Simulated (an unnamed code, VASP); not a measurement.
**Cross-check of HfO2 between VASP and the unnamed code**

One calculation is typed for both programs; each brings its own data sets. How far apart do they land? The cell is taken from a series of runs on this material, whose earlier steps may have relaxed, scaled, displaced or heated it; both programs get it as it stands.

Program: the unnamed code. Level of theory: plane waves, with VASP 6.6.1 beside it; r2SCAN. Results are calculated unless marked as measured.

**1. The starting structure**

Symmetry: Pca2_1, No. 29, orthorhombic system. The conventional cell has a = 5.219 Å, b = 5.005 Å, c = 5.033 Å, α = 90.00°, β = 90.00°, γ = 90.00°. Nearest to Hf lie 7 O at 2.02 to 2.23 Å. Nearest to O lie 3 Hf at 2.02 to 2.13 Å. Nearest to O lie 4 Hf at 2.11 to 2.23 Å. Farther neighbours and most contacts between anions are not listed.

Structure file:

```xyz
12
Lattice="5.2195 0.0000 0.0000 0.0000 5.0048 0.0000 0.0000 0.0000 5.0327" Properties=species:S:1:pos:R:3 pbc="T T T"
Hf    5.0472    3.6661    3.7314
Hf    2.7820    3.6661    1.2151
Hf    2.4375    1.3387    3.7314
Hf    0.1723    1.3387    1.2151
O     3.2994    4.6477    4.4251
O     4.5298    4.6477    1.9087
O     1.2211    2.7020    2.4776
O     1.3886    2.7020    4.9939
O     3.9984    2.3028    4.9939
O     3.8308    2.3028    2.4776
O     0.6896    0.3571    4.4251
O     1.9201    0.3571    1.9087
```

**2. VASP: single point, r2SCAN**

A single point takes one fixed geometry, so differences don't come from the geometry; what else differs is listed under the comparison.

Lines of VASP's logs that name or quote its potential files are left out.

Input file INCAR:

```
SYSTEM = HfO2
PREC = Accurate
ENCUT = 580
EDIFF = 1E-06
NELM = 120
ISMEAR = 0
SIGMA = 0.01
LREAL = .FALSE.
ALGO = Normal
METAGGA = R2SCAN
LASPH = .TRUE.
NBANDS = 56
LORBIT = 11
LWAVE = .FALSE.
LCHARG = .FALSE.
ISIF = 2
GGA_COMPAT = .FALSE.
EFERMI = MIDGAP
LMIXTAU = .TRUE.
KPAR = 2
```

Input file POSCAR:

```
HfO2
1.0
    5.2194633600      0.0000000000      0.0000000000
    0.0000000000      5.0047636900      0.0000000000
    0.0000000000      0.0000000000      5.0326850500
Hf O
4 8
Direct
    0.9669940000      0.7325208200      0.7414403500
    0.5330060000      0.7325208200      0.2414403500
    0.4669940000      0.2674791800      0.7414403500
    0.0330060000      0.2674791800      0.2414403500
    0.6321274500      0.9286454000      0.8792672600
    0.8678725500      0.9286454000      0.3792672600
    0.2339485200      0.5398830500      0.4922923900
    0.2660514800      0.5398830500      0.9922923900
    0.7660514800      0.4601169500      0.9922923900
    0.7339485200      0.4601169500      0.4922923900
    0.1321274500      0.0713546000      0.8792672600
    0.3678725500      0.0713546000      0.3792672600
```

Input file KPOINTS:

```
Automatic mesh
0
Gamma
5 5 5
0 0 0
```

PAW data sets: Hf_pv and O (PBE family, release 64).

The run is started by

```
$ mpirun -np 2 vasp_std
```

Numbers of over 12 decimals in the logs are rounded to 6 here.

The log of the run:

```text
[banner, memory and clock lines left out]
running    2 mpi-ranks, on    1 nodes
 distrk:  each k-point on    1 cores,    2 groups
 distr:  one band on    1 cores,    1 groups

 POSCAR found type information on POSCAR HfO
 POSCAR found :  2 types and      12 ions
|                                                                             |
|               ----> ADVICE to this user running VASP <----                  |
|                                                                             |
|     You enforced a specific xc type in the INCAR file but a different       |
|     [... a line on the potential file left out ...]
|     I HOPE YOU KNOW WHAT YOU ARE DOING!                                     |
|                                                                             |

 LDA part: xc-table for (None), standard interpolation
 POSCAR, INCAR and KPOINTS ok, starting setup
 FFT: planning ... GRIDC
 FFT: planning ... GRID_SOFT
 FFT: planning ... GRID
 WAVECAR not read
 entering main loop
       N       E                     dE             d eps       ncg     rms          rms(c)
DAV:   1     0.437520112661E+03    0.43752E+03   -0.54986E+04  3024   0.177E+03
DAV:   2    -0.284143588266E+03   -0.72166E+03   -0.69812E+03  3752   0.441E+02
DAV:   3    -0.321583798906E+03   -0.37440E+02   -0.37274E+02  3560   0.894E+01
DAV:   4    -0.322079346664E+03   -0.49555E+00   -0.49465E+00  3784   0.112E+01
DAV:   5    -0.322086725808E+03   -0.73791E-02   -0.73769E-02  3584   0.126E+00    0.116E+02
DAV:   6    -0.280246153489E+03    0.41841E+02   -0.70554E+01  3552   0.348E+01    0.894E+01
DAV:   7    -0.275441878369E+03    0.48043E+01   -0.87732E+00  3688   0.156E+01    0.327E+01
DAV:   8    -0.285393647086E+03   -0.99518E+01   -0.61333E+00  3296   0.142E+01    0.111E+01
DAV:   9    -0.271760203895E+03    0.13633E+02   -0.57129E+00  3304   0.107E+01    0.119E+01
DAV:  10    -0.274718982459E+03   -0.29588E+01   -0.27425E+00  3392   0.842E+00    0.382E+00
DAV:  11    -0.274775890007E+03   -0.56908E-01   -0.36448E-02  3736   0.114E+00    0.157E+00
DAV:  12    -0.274890360958E+03   -0.11447E+00   -0.16893E-02  3448   0.828E-01    0.334E-01
DAV:  13    -0.274961278895E+03   -0.70918E-01   -0.20945E-02  3360   0.907E-01    0.386E-01
DAV:  14    -0.274955760320E+03    0.55186E-02   -0.59597E-03  3464   0.586E-01    0.399E-01
DAV:  15    -0.274965048314E+03   -0.92880E-02   -0.34283E-03  3392   0.433E-01    0.974E-02
DAV:  16    -0.274965480715E+03   -0.43240E-03   -0.10639E-04  3728   0.733E-02    0.727E-02
DAV:  17    -0.274965513434E+03   -0.32719E-04   -0.22011E-05  3504   0.325E-02    0.541E-02
DAV:  18    -0.274965530482E+03   -0.17048E-04   -0.30433E-05  3408   0.433E-02    0.697E-02
DAV:  19    -0.274965522622E+03    0.78606E-05   -0.92989E-06  3184   0.208E-02    0.237E-02
DAV:  20    -0.274965536713E+03   -0.14091E-04   -0.51177E-06  3040   0.149E-02    0.575E-03
DAV:  21    -0.274965541817E+03   -0.51037E-05   -0.16695E-06  2312   0.973E-03    0.239E-03
DAV:  22    -0.274965542137E+03   -0.31984E-06   -0.25516E-07  2032   0.301E-03
   1 F= -.27496554E+03 E0= -.27496554E+03  d E =0.000000E+00
```

OUTCAR, selected parts (step 2):

```text
ion  position               nearest neighbor table
   1  0.967  0.733  0.741-  11 2.02   7 2.11   5 2.12   9 2.13   6 2.13  10 2.22   8 2.23   2 3.39
                             2 3.39   4 3.44   4 3.44   3 3.50   3 3.50   4 3.69   4 3.69   3 3.74
   2  0.533  0.733  0.241-  12 2.02   8 2.11   6 2.12  10 2.13   5 2.13   9 2.22   7 2.23   1 3.39
                             1 3.39   3 3.44   3 3.44   4 3.50   4 3.50   3 3.69   3 3.69   4 3.74
   3  0.467  0.267  0.741-   5 2.02  10 2.11  11 2.12   8 2.13  12 2.13   7 2.22   9 2.23   4 3.39
                             4 3.39   2 3.44   2 3.44   1 3.50   1 3.50   2 3.69   2 3.69   1 3.74
   4  0.033  0.267  0.241-   6 2.02   9 2.11  12 2.12   7 2.13  11 2.13   8 2.22  10 2.23   3 3.39
                             3 3.39   1 3.44   1 3.44   2 3.50   2 3.50   1 3.69   1 3.69   2 3.74
   5  0.632  0.929  0.879-   3 2.02   1 2.12   2 2.13
   6  0.868  0.929  0.379-   4 2.02   2 2.12   1 2.13
   7  0.234  0.540  0.492-   1 2.11   4 2.13   3 2.22   2 2.23
   8  0.266  0.540  0.992-   2 2.11   3 2.13   4 2.22   1 2.23
   9  0.766  0.460  0.992-   4 2.11   1 2.13   2 2.22   3 2.23
  10  0.734  0.460  0.492-   3 2.11   2 2.13   1 2.22   4 2.23
  11  0.132  0.071  0.879-   1 2.02   3 2.12   4 2.13
  12  0.368  0.071  0.379-   2 2.02   4 2.12   3 2.13

  LATTYP: Found a simple orthorhombic cell.
 ALAT       =     5.0047636900
 B/A-ratio  =     1.0055789567
 C/A-ratio  =     1.0428990624

 Subroutine GETGRP returns: Found  4 space group operations
 (whereof  1 operations were pure point group operations)

The static configuration has the point symmetry C_1 .
 The point group associated with its full space group is C_2v.

 Found     27 irreducible k-points:

   k-points           NKPTS =     27   k-points in BZ     NKDIM =     27   number of bands    NBANDS=     56

   dimension x,y,z NGX =    42 NGY =   40 NGZ =   40
   dimension x,y,z NGXF=    84 NGYF=   80 NGZF=   80

   ENCUT  =  580.0 eV  42.63 Ry    6.53 a.u.  10.25  9.83  9.88*2*pi/ulx,y,z

   NELECT =      88.0000    total number of electrons

 k-points in reciprocal lattice and weights: Automatic mesh
   0.00000000  0.00000000  0.00000000       0.008
   0.20000000  0.00000000  0.00000000       0.016
   0.40000000  0.00000000  0.00000000       0.016
   0.00000000  0.20000000  0.00000000       0.016
   0.20000000  0.20000000  0.00000000       0.032
   0.40000000  0.20000000  0.00000000       0.032
   0.00000000  0.40000000  0.00000000       0.016
   0.20000000  0.40000000  0.00000000       0.032
   0.40000000  0.40000000  0.00000000       0.032
[...]
0.20000000  0.40000000  0.40000000       0.064
   0.40000000  0.40000000  0.40000000       0.064

 average (electrostatic) potential at core
       1 -43.1448       2 -43.1448       3 -43.1448       4 -43.1448       5 -73.4460
       6 -73.4460       7 -73.8900       8 -73.8900       9 -73.8900      10 -73.8900
      11 -73.4460      12 -73.4460

 E-fermi :   5.7131

 k-point     1 :       0.0000    0.0000    0.0000
  band No.  band energies     occupation
    ...
     40       2.2349      2.00000
     41       2.5139      2.00000
     42       3.0067      2.00000
     43       3.1330      2.00000
     44       3.2265      2.00000
     45       8.7125      0.00000
     46       8.9654      0.00000
     47       9.0606      0.00000
     48       9.4978      0.00000
     49       9.6182      0.00000
    ...

 k-point     2 :       0.2000    0.0000    0.0000
  band No.  band energies     occupation
    ...
     40       2.3701      2.00000
     41       2.5714      2.00000
     42       2.7618      2.00000
     43       2.9463      2.00000
     44       3.0320      2.00000
     45       8.7827      0.00000
     46       8.9724      0.00000
     47       9.1548      0.00000
     48       9.4560      0.00000
     49       9.6139      0.00000
    ...

 k-point     3 :       0.4000    0.0000    0.0000
  band No.  band energies     occupation
    ...
     40       2.4876      2.00000
     41       2.4914      2.00000
     42       2.6315      2.00000
     43       2.7779      2.00000
     44       2.8435      2.00000
     45       8.9231      0.00000
     46       8.9920      0.00000
     47       9.3345      0.00000
     48       9.4326      0.00000
     49       9.4371      0.00000
    ...

  Total        0.0499579      0.1052277      0.1266023      0.0000000      0.0000000      0.0000000
  in kB        0.6088433      1.2824240      1.5429180      0.0000000      0.0000000      0.0000000
  external PRESSURE =       1.1447284 kB  Pullay stress =       0.0000000 kB

  energy-cutoff  :      580.00
  volume of cell :      131.46
      direct lattice vectors                 reciprocal lattice vectors
     5.219463360  0.000000000  0.000000000     0.191590578  0.000000000  0.000000000
     0.000000000  5.004763690  0.000000000     0.000000000  0.199809634  0.000000000
     0.000000000  0.000000000  5.032685050     0.000000000  0.000000000  0.198701089

 POSITION                                       TOTAL-FORCE (eV/Angst)
 -----------------------------------------------------------------------------------
      5.04719      3.66609      3.73144        -0.004527      0.003896      0.002736
      2.78201      3.66609      1.21509         0.004527      0.003896      0.002736
      2.43746      1.33867      3.73144        -0.004527     -0.003896      0.002736
      0.17227      1.33867      1.21509         0.004527     -0.003896      0.002736
      3.29937      4.64765      4.42508         0.002129      0.007339      0.004612
      4.52983      4.64765      1.90873        -0.002129      0.007339      0.004612
      1.22109      2.70199      2.47755        -0.012237     -0.006235     -0.007348
      1.38865      2.70199      4.99390         0.012237     -0.006235     -0.007348
      3.99838      2.30278      4.99390         0.012237      0.006235     -0.007348
      3.83082      2.30278      2.47755        -0.012237      0.006235     -0.007348
      0.68963      0.35711      4.42508         0.002129     -0.007339      0.004612
      1.92010      0.35711      1.90873        -0.002129     -0.007339      0.004612
 -----------------------------------------------------------------------------------
    total drift:                                0.000000     -0.000000      0.001837

  FREE ENERGIE OF THE ION-ELECTRON SYSTEM (eV)
  ---------------------------------------------------
  free  energy   TOTEN  =      -274.9655421366 eV

  energy  without entropy=     -274.9655421366  energy(sigma->0) =     -274.96554214

 total charge
# of ion       s       p       d       tot
------------------------------------------
    1        0.320   6.633   1.435   8.388
    2        0.320   6.633   1.435   8.388
    3        0.320   6.633   1.435   8.388
    4        0.320   6.633   1.435   8.388
    5        1.564   3.581   0.000   5.145
    6        1.564   3.581   0.000   5.145
    7        1.563   3.596   0.000   5.159
    8        1.563   3.596   0.000   5.159
    9        1.563   3.596   0.000   5.159
   10        1.563   3.596   0.000   5.159
   11        1.564   3.581   0.000   5.145
   12        1.564   3.581   0.000   5.145
--------------------------------------------------
tot         13.784  55.241   5.742  74.766

[... 3 further parts left out ...]
```

Harder data sets than Hf_pv exist (the GW ones), and pressures, volumes and forces can shift noticeably with them.

[end of part 1 of 2]

[Lines on the potential files, build, host, timing and source positions are cut from VASP's logs without a mark.]

[Logs are printed without paths, hosts, clocks, repeated set-up lines and the standing remarks that a program may print on its own settings, such as how far it seeks lower states.]

[Hosts, paths, dates, database ids (printed as entryN), source tags and the programs' standing remarks are cut or masked in the printed files.]

[VASP runs that did not converge can be left out without a line of their own.]
